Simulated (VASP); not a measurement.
# CaC2 (I4/mmm) in VASP: a series of runs, part 2 of 2

VASP 6.6.1. The steps go on from the part before.

## (3) Single point, PBEsol (strain +0.000 along x and y, -0.025 along z)

Contents of INCAR:

```
PREC = Accurate ; ENCUT = 520
EDIFF = 1E-6 ; ISMEAR = 0
SIGMA = 0.05 ; LREAL = F
LASPH = T ; NELM = 80
ALGO = Normal ; ISIF = 2
LWAVE = F ; LCHARG = F
GGA = PS ; NBANDS = 16
```

Contents of KPOINTS:

```
Automatic mesh
0
Gamma
  10 10 10
```

Contents of POSCAR:

```
CaC2
1.0
   -1.9342985994      1.9342985994      3.1220584614
    1.9342985994     -1.9342985994      3.1220584614
    1.9342985994      1.9342985994     -3.1220584614
Ca C
1 2
Direct
    0.0000000000      0.0000000000      0.0000000000
    0.5978927200      0.5978927200      0.0000000000
    0.4021072800      0.4021072800      0.0000000000
```

Potentials or basis: VASP PAW PBE potentials, release 64 (Ca_sv, C).

Launch:

```console
$ cat potpaw_PBE.64/Ca_sv/POTCAR potpaw_PBE.64/C/POTCAR > POTCAR
$ mpirun -np 1 vasp_std > vasp.out
```

OUTCAR:

```text
PREC = Accurate
   ENCUT = 520
   EDIFF = 1E-6
   ISMEAR = 0
   LREAL = F
   LASPH = T
   NELM = 80
   ISIF = 2
   GGA = PS

 ion  position               nearest neighbor table
   1  0.000  0.000  0.000-   2 2.51   3 2.51
   2  0.598  0.598  0.000-   3 1.22   1 2.51
   3  0.402  0.402  0.000-   2 1.22   1 2.51

  LATTYP: Found a body centered tetragonal cell.
 ALAT       =     3.8685971988
 C/A-ratio  =     1.6140519682

  Lattice vectors:

 A1 = (  -1.9342985994,   1.9342985994,   3.1220584614)
 A2 = (   1.9342985994,  -1.9342985994,   3.1220584614)
 A3 = (   1.9342985994,   1.9342985994,  -3.1220584614)

Analysis of symmetry for initial positions (statically):
=====================================================================
 Subroutine PRICEL returns:
 Original cell was already a primitive cell.

 Routine SETGRP: Setting up the symmetry group for a
 body centered tetragonal supercell.

 Subroutine GETGRP returns: Found 16 space group operations
 (whereof 16 operations were pure point group operations)
 out of a pool of 16 trial point group operations.

The static configuration has the point symmetry D_4h.

Analysis of symmetry for dynamics (positions and initial velocities):
=====================================================================
 Subroutine PRICEL returns:
 Original cell was already a primitive cell.

 Routine SETGRP: Setting up the symmetry group for a
 body centered tetragonal supercell.

 Subroutine GETGRP returns: Found 16 space group operations
 (whereof 16 operations were pure point group operations)
 out of a pool of 16 trial point group operations.

The dynamic configuration has the point symmetry D_4h.

[... 114 lines left out ...]
   EFERMI =   0.00;   METHOD = LEGACY
   ISMEAR =     0;   SIGMA  =   0.05  broadening in eV -4-tet -1-fermi 0-gaus
   EFERMI_NEDOS =   21; number of points for ismear=-14 and -15
   IALGO  =     38    algorithm
   IMIX   =      4    mixing-type and parameters
     AMIX     =   0.40;   BMIX     =  1.00
     AMIX_MAG =   1.60;   BMIX_MAG =  1.00
  volume/ion in A,a.u.               =      15.57       105.10
  Fermi-wavevector in a.u.,A,eV,Ry     =   1.191195  2.251033 19.305936  1.418946
  Thomas-Fermi vector in A             =   2.327263
   LORBIT       =      0    0 simple, 1 ext, 2 COOP (PROOUT), +10 PAW based schemes
   GGA     = PS    functional components
   LHFCALC =     F    Hartree Fock is set to
   AEXX    =    0.0000 exact exchange contribution
   IVDW    =     0    specifies the selected vdW correction
   LEPSILON=     F    determine dielectric tensor
   LRPA    =     F    only Hartree local field effects (RPA)
 non-spin polarized calculation
 Gauss-broadening in eV      SIGMA  =   0.05
  energy-cutoff  :      520.00
  volume of cell :       46.72
 maximum number of plane-waves:      1276
   NGX = 15   NGY = 15   NGZ = 15

 number of electron      17.9999998 magnetization

 Free energy of the ion-electron system (eV)
  ---------------------------------------------------
  ext. energy  EPLUGINS =         0.00000000
  ---------------------------------------------------
  free energy    TOTEN  =       -21.11274227 eV

  energy without entropy =      -21.11274227  energy(sigma->0) =      -21.11274227

 E-fermi :   1.6869     XC(G=0):  -9.6836

 val. band max:        1.4371312359   @ k =  -0.4000  -0.4000   0.4000
 cond. band min:       2.7350861344   @ k =   0.5000   0.5000  -0.0000
 fundamental gap:      1.2979548986
 Fermi energy:         1.6869474116

 k-point     1 :       0.0000    0.0000    0.0000
  band No.  band energies     occupation
      1     -37.1269      2.00000
      2     -18.2321      2.00000
      3     -18.2321      2.00000
      4     -18.0974      2.00000
      5     -11.5257      2.00000
      6      -1.2791      2.00000
[... 433 lines left out ...]
      3     -18.3078      2.00000
      4     -18.1486      2.00000
      5     -11.1289      2.00000
      6      -2.2181      2.00000
[... 8 lines left out ...]
     15       9.6364      0.00000
     16      10.0762      0.00000

 [... further k-points ...]

------------------------ aborting loop because EDIFF is reached ----------------------------------------

  FORCE on cell =-STRESS in cart. coord.  units (eV):
  Direction    XX          YY          ZZ          XY          YZ          ZX
  --------------------------------------------------------------------------------------
  -------------------------------------------------------------------------------------
  Total       -0.3992986     -0.3992986      4.6600224      0.0000000     -0.0000000      0.0000000
  in kB      -13.6917927    -13.6917927    159.7903430      0.0000000     -0.0000000      0.0000000
  external PRESSURE =      44.1355859 kB  Pullay stress =       0.0000000 kB

 VOLUME and BASIS-vectors are now :
 -----------------------------------------------------------------------------
  energy-cutoff  :      520.00
  volume of cell :       46.72
      direct lattice vectors                 reciprocal lattice vectors
    -1.934298599  1.934298599  3.122058461     0.000000000  0.258491631  0.160150749
     1.934298599 -1.934298599  3.122058461     0.258491631  0.000000000  0.160150749
     1.934298599  1.934298599 -3.122058461     0.258491631  0.258491631  0.000000000

 POSITION                                       TOTAL-FORCE (eV/Angst)
 -----------------------------------------------------------------------------------
      0.00000      0.00000      0.00000         0.000000      0.000000      0.000000
      0.00000      0.00000      3.73331        -0.000000     -0.000000      3.231996
      0.00000      0.00000      2.51080        -0.000000     -0.000000     -3.231996
 -----------------------------------------------------------------------------------
    total drift:                                0.000000      0.000000      0.000000

  FREE ENERGIE OF THE ION-ELECTRON SYSTEM (eV)
  ---------------------------------------------------
  free  energy   TOTEN  =       -21.1127422685 eV

  energy  without entropy=      -21.1127422685  energy(sigma->0) =      -21.11274227
```

Run time: 39 s. Hardware: 1 thread of Intel Xeon 8481C, shared host; peak memory 0.22 GiB.

What came out:

| Property | Result |
| --- | --- |
| Free energy | -21.1127 eV |
| Pressure | 4.4 GPa |
| Largest force | 3.232 eV/Å |
| Band gap on the k mesh | 1.30 eV (least direct gap 2.37 eV) |

Forces on the atoms (eV/Å):
```
Ca   0.000  0.000  0.000
C    0.000  0.000  3.232
C    0.000  0.000 -3.232
```

Caveat: the cell differs from its parent crystal (strain +0.000 along x and y, -0.025 along z); the stress differs along the axes, from -1 to 16 GPa; the PAW data sets were made with another functional, which shifts forces and pressure a little. A k mesh can miss the band edges.

## (4) Single point, PBEsol (strain +0.000 along x and y, -0.050 along z)

Contents of INCAR:

```
PREC = Accurate
ENCUT = 520
EDIFF = 1E-7
ISMEAR = 0
SIGMA = 0.05
LREAL = F
LASPH = T
NELM = 60
ALGO = Normal
ISIF = 2
LWAVE = F
LCHARG = F
GGA = PS
NBANDS = 16
```

Contents of KPOINTS:

```
regular mesh
0
Gamma
  10 10 10
```

Contents of POSCAR:

```
CaC2
1.0
   -1.9342985994      1.9342985994      3.0420056804
    1.9342985994     -1.9342985994      3.0420056804
    1.9342985994      1.9342985994     -3.0420056804
Ca C
1 2
Direct
    0.0000000000      0.0000000000      0.0000000000
    0.5978927200      0.5978927200      0.0000000000
    0.4021072800      0.4021072800      0.0000000000
```

Launch:

```console
$ cat potpaw_PBE.64/Ca_sv/POTCAR potpaw_PBE.64/C/POTCAR > POTCAR
$ mpirun -np 1 vasp_std > vasp.out
```

It took 99 s on 1 thread of Intel Xeon 8481C, shared host; peak memory 0.22 GiB.

The run converged. Its results:

```
Free energy            : -20.9224 eV
Pressure               : 11.0 GPa
Largest force          : 6.227 eV/Å
Band gap on the k mesh : 1.39 eV (least direct gap 2.48 eV)
```

Forces on the atoms (eV/Å):
```
Ca   0.000  0.000  0.000
C    0.000  0.000  6.227
C    0.000  0.000 -6.227
```

Stress tensor (GPa, compression positive):
```
-1.16  0.00  0.00
 0.00 -1.16  0.00
 0.00  0.00 35.45
```

Levels at points of the mesh, in eV from the valence-band top:
| k point | band 6 | band 7 | band 8 | band 9 | band 10 | band 11 | band 12 | band 13 |
| --- | --- | --- | --- | --- | --- | --- | --- | --- |
| (0.00, 0.00, 0.00) | -2.71 | -1.70 | -1.06 | -1.06 | 3.36 | 3.36 | 4.73 | 5.28 |
| (0.50, 0.00, 0.00) | -4.17 | -2.26 | -1.93 | -0.63 | 5.33 | 6.39 | 6.44 | 6.62 |
| (0.50, 0.50, 0.00) | -2.83 | -2.58 | -1.59 | -1.09 | 1.39 | 6.76 | 6.77 | 7.59 |
| (0.50, 0.50, 0.50) | -4.09 | -1.74 | -1.74 | -0.06 | 3.29 | 6.31 | 6.69 | 7.40 |

Caveat: the cell differs from its parent crystal (strain +0.000 along x and y, -0.050 along z); the stress differs along the axes, from -1 to 35 GPa; the PAW data sets were made with another functional, which shifts forces and pressure a little.

## (5) Single point, PBEsol (strain -0.050 along x and y, +0.025 along z)

Contents of INCAR:

```
PREC     = Accurate       # precision mode
ENCUT    = 520            # plane-wave cutoff, eV
EDIFF    = 1E-6           # SCF threshold, eV
ISMEAR   = 0              # smearing method
SIGMA    = 0.05           # smearing width, eV
LREAL    = False          # projectors in reciprocal space
LASPH    = True           # aspherical terms in the spheres
NELM     = 100            # most SCF steps
ALGO     = Normal         # electronic algorithm
ISIF     = 2              # what is computed and relaxed
LWAVE    = False          # write WAVECAR
LCHARG   = False          # write CHGCAR
GGA      = PS             # functional
NBANDS   = 16             # bands
```

Contents of KPOINTS:

```
Automatic mesh
0
Gamma
  10 10 10
```

Contents of POSCAR:

```
CaC2
1.0
   -1.8375836694      1.8375836694      3.2821640236
    1.8375836694     -1.8375836694      3.2821640236
    1.8375836694      1.8375836694     -3.2821640236
Ca C
1 2
Direct
    0.0000000000      0.0000000000      0.0000000000
    0.5978927200      0.5978927200      0.0000000000
    0.4021072800      0.4021072800      0.0000000000
```

Launch:

```console
$ cat potpaw_PBE.64/Ca_sv/POTCAR potpaw_PBE.64/C/POTCAR > POTCAR
$ mpirun -np 1 vasp_std > vasp.out
```

Run time: 38 s. Hardware: 1 thread of Intel Xeon 8481C, shared host; peak memory 0.22 GiB.

Results (log left out):

```yaml
Free_energy: -21.0740 eV
Pressure: 0.0 GPa
Largest_force: 1.518 eV/Å
Band_gap_on_the_k_mesh: 0.55 eV (least direct gap 1.78 eV)
```

Forces in eV/Å, atoms in the order of the input:
```
Ca   0.000  0.000  0.000
C    0.000  0.000 -1.518
C    0.000  0.000  1.518
```

Stress tensor (GPa, compression positive):
```
  6.13   0.00   0.00
  0.00   6.13   0.00
  0.00   0.00 -12.22
```

Levels at points of the mesh, in eV from the valence-band top:
| k point | band 7 | band 8 | band 9 | band 10 | band 11 | band 12 |
| --- | --- | --- | --- | --- | --- | --- |
| (0.00, 0.00, 0.00) | -2.64 | -1.15 | -1.15 | 2.84 | 2.84 | 3.77 |
| (0.50, 0.00, 0.00) | -2.89 | -2.21 | -1.22 | 4.33 | 5.50 | 6.08 |
| (0.50, 0.50, 0.00) | -3.04 | -1.93 | -1.23 | 0.55 | 4.70 | 6.69 |
| (0.50, 0.50, 0.50) | -1.75 | -1.75 | 0.00 | 2.81 | 5.93 | 5.93 |

Caveat: the cell differs from its parent crystal (strain -0.050 along x and y, +0.025 along z); the stress differs along the axes, from -12 to 6 GPa; the PAW data sets were made with another functional, which shifts forces and pressure a little. A k mesh can miss the band edges.

## (6) Single point, PBEsol (strain -0.025 along x and y, +0.025 along z)

Contents of INCAR:

```
SYSTEM = CaC2
  PREC = Accurate
  ENCUT = 520
  EDIFF = 1E-6
  ISMEAR = 0
  SIGMA = 0.05
  LREAL = .False.
  LASPH = .True.
  NELM = 100
  ALGO = Normal
  ISIF = 2
  LWAVE = .False.
  LCHARG = .False.
  GGA = PS
  NBANDS = 16
```

Contents of KPOINTS:

```
Automatic mesh
0
Gamma
  10 10 10
  0 0 0
```

Contents of POSCAR:

```
CaC2
1.0
   -1.8859411344      1.8859411344      3.2821640236
    1.8859411344     -1.8859411344      3.2821640236
    1.8859411344      1.8859411344     -3.2821640236
Ca C
1 2
Direct
    0.0000000000      0.0000000000      0.0000000000
    0.5978927200      0.5978927200      0.0000000000
    0.4021072800      0.4021072800      0.0000000000
```

Potentials or basis: VASP PAW PBE potentials, release 64 (Ca_sv, C).

Launch:

```console
$ cat potpaw_PBE.64/Ca_sv/POTCAR potpaw_PBE.64/C/POTCAR > POTCAR
$ mpirun -np 1 vasp_std > vasp.out
```

OUTCAR:

```text
SYSTEM = CaC2
   PREC = Accurate
   ENCUT = 520
   EDIFF = 1E-6
   ISMEAR = 0
   LREAL = .False.
   LASPH = .True.
   NELM = 100
   ISIF = 2
   GGA = PS

 ion  position               nearest neighbor table
   1  0.000  0.000  0.000-
   2  0.598  0.598  0.000-   3 1.29
   3  0.402  0.402  0.000-   2 1.29

  LATTYP: Found a body centered tetragonal cell.
 ALAT       =     3.7718822688
 C/A-ratio  =     1.7403321682

[... 648 lines left out ...]

  FORCE on cell =-STRESS in cart. coord.  units (eV):
  Direction    XX          YY          ZZ          XY          YZ          ZX
  --------------------------------------------------------------------------------------
  -------------------------------------------------------------------------------------
  Total        0.4410260      0.4410260     -3.5614504      0.0000000      0.0000000      0.0000000
  in kB       15.1320673     15.1320673   -122.1971144      0.0000000      0.0000000      0.0000000
  external PRESSURE =     -30.6443266 kB  Pullay stress =       0.0000000 kB

 VOLUME and BASIS-vectors are now :
 -----------------------------------------------------------------------------
  energy-cutoff  :      520.00
  volume of cell :       46.70
      direct lattice vectors                 reciprocal lattice vectors
    -1.885941134  1.885941134  3.282164024     0.000000000  0.265119622  0.152338517
     1.885941134 -1.885941134  3.282164024     0.265119622  0.000000000  0.152338517
     1.885941134  1.885941134 -3.282164024     0.265119622  0.265119622  0.000000000

 POSITION                                       TOTAL-FORCE (eV/Angst)
 -----------------------------------------------------------------------------------
      0.00000      0.00000      0.00000         0.000000      0.000000      0.000000
      0.00000      0.00000      3.92476         0.000000      0.000000     -1.442254
      0.00000      0.00000      2.63956        -0.000000     -0.000000      1.442254
 -----------------------------------------------------------------------------------
    total drift:                                0.000000      0.000000      0.000000

  FREE ENERGIE OF THE ION-ELECTRON SYSTEM (eV)
  ---------------------------------------------------
  free  energy   TOTEN  =       -21.1294573698 eV

  energy  without entropy=      -21.1294573698  energy(sigma->0) =      -21.12945737
```

It took 50 s on 1 thread of Intel Xeon 8481C, shared host; peak memory 0.22 GiB.

What came out:

```yaml
Free_energy: -21.1295 eV
Pressure: -3.1 GPa
Largest_force: 1.442 eV/Å
Band_gap_on_the_k_mesh: 0.84 eV (least direct gap 1.98 eV)
```

Forces on the atoms (eV/Å):
```
Ca   0.000  0.000  0.000
C    0.000  0.000 -1.442
C    0.000  0.000  1.442
```

Levels at points of the mesh, in eV from the valence-band top:
| k point | band 5 | band 6 | band 7 | band 8 | band 9 | band 10 | band 11 | band 12 | band 13 | band 14 |
| --- | --- | --- | --- | --- | --- | --- | --- | --- | --- | --- |
| (0.00, 0.00, 0.00) | -13.03 | -2.94 | -2.54 | -1.06 | -1.06 | 2.95 | 2.95 | 3.95 | 5.27 | 5.84 |
| (0.50, 0.00, 0.00) | -12.48 | -4.57 | -2.65 | -2.00 | -1.07 | 4.45 | 5.57 | 6.00 | 6.27 | 6.29 |
| (0.50, 0.50, 0.00) | -12.66 | -3.34 | -2.88 | -1.78 | -1.14 | 0.84 | 5.03 | 6.50 | 7.27 | 7.54 |
| (0.50, 0.50, 0.50) | -12.75 | -4.95 | -1.66 | -1.66 | 0.00 | 2.96 | 5.91 | 6.12 | 6.12 | 6.18 |

Caveat: the cell differs from its parent crystal (strain -0.025 along x and y, +0.025 along z); the stress differs along the axes, from -12 to 2 GPa; the PAW data sets were made with another functional, which shifts forces and pressure a little. A k mesh can miss the band edges.

## (7) Summary

| cell | gap on the mesh (eV) | pressure (GPa) | largest force (eV/Å) |
| --- | --- | --- | --- |
| a = 4.167 Å, angles 126.2, 126.2, 79.6°, 3 atoms | 0.94 | 1.5 | 0.64 |
| a = 4.151 Å, angles 124.5, 124.5, 82.4°, 3 atoms | 1.30 | 4.4 | 3.23 |
| a = 4.091 Å, angles 123.6, 123.6, 83.9°, 3 atoms | 1.39 | 11.0 | 6.23 |
| a = 4.186 Å, angles 127.9, 127.9, 76.7°, 3 atoms | 0.55 | 0.0 | 1.52 |
| a = 4.229 Å, angles 127.0, 127.0, 78.2°, 3 atoms | 0.84 | -3.1 | 1.44 |

Alike in all rows: task single point; level PBEsol; potentials or basis VASP PAW PBE potentials, release 64 (Ca_sv, C); no spin polarisation; k mesh 10 × 10 × 10; cutoff (eV) 520; smearing gaussian 0.05 eV.

Caveats: the PAW data sets were made with another functional, which shifts forces and pressure a little; the stress differs along the axes, from -1 to 16 GPa (at least some runs); the stress differs along the axes, from -1 to 35 GPa (at least some runs); the stress differs along the axes, from -12 to 6 GPa (at least some runs); the stress differs along the axes, from -12 to 2 GPa (at least some runs).

Absolute energies hang on the potentials; compare differences alone.
